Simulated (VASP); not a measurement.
Runs of VASP 6.6.1 on BeNi. The structure is cubic, space group Pm-3m (No. 221). The conventional cell has a = 2.583 Å, b = 2.583 Å, c = 2.583 Å, α = 90.00°, β = 90.00°, γ = 90.00°. Around Be (site symmetry m-3m) lie 8 Ni at 2.24 Å. Around Ni (site symmetry m-3m) lie 8 Be at 2.24 Å. The cell comes from a database or a generator and needn't be the stable form of this composition.

```tsv
task	cell	cutoff (eV)	gap on the mesh (eV)	pressure (GPa)
single point	uniaxial strain along a, b, c and atoms relaxed: -2.0 %	520	none	(a)
single point	Pm-3m, 8.62 Å³/atom	520	none	0.3
single point	uniaxial strain along a, b, c and atoms relaxed: +6.0 %	520	none	-1.3
relaxation of cell and atoms	relaxed	600	none	0.0
```

Alike in all rows: level PBEsol; potentials or basis VASP PAW PBE potentials, release 64 (Be, Ni); no spin polarisation; k mesh 16 × 16 × 16; smearing gaussian 0.1 eV.

Problem. Fill in the values left out.

Solution. (a) 2.3.

Caveats: the PAW data sets were made with another functional, which shifts forces and pressure a little.

A gap of «none» marks a metal or a gap under the smearing width.

Wall-clock times with 2 atoms in the input: PBEsol cell relaxation, 19 s; PBEsol single point (3 runs), 12 to 33 s each. They ran on one MPI rank of Intel Xeon 6975P-C (Granite Rapids). Launch command: `mpirun -np 1 vasp_std > vasp.out`. This isn't a like-for-like benchmark. The hosts were shared, so the times are rough.
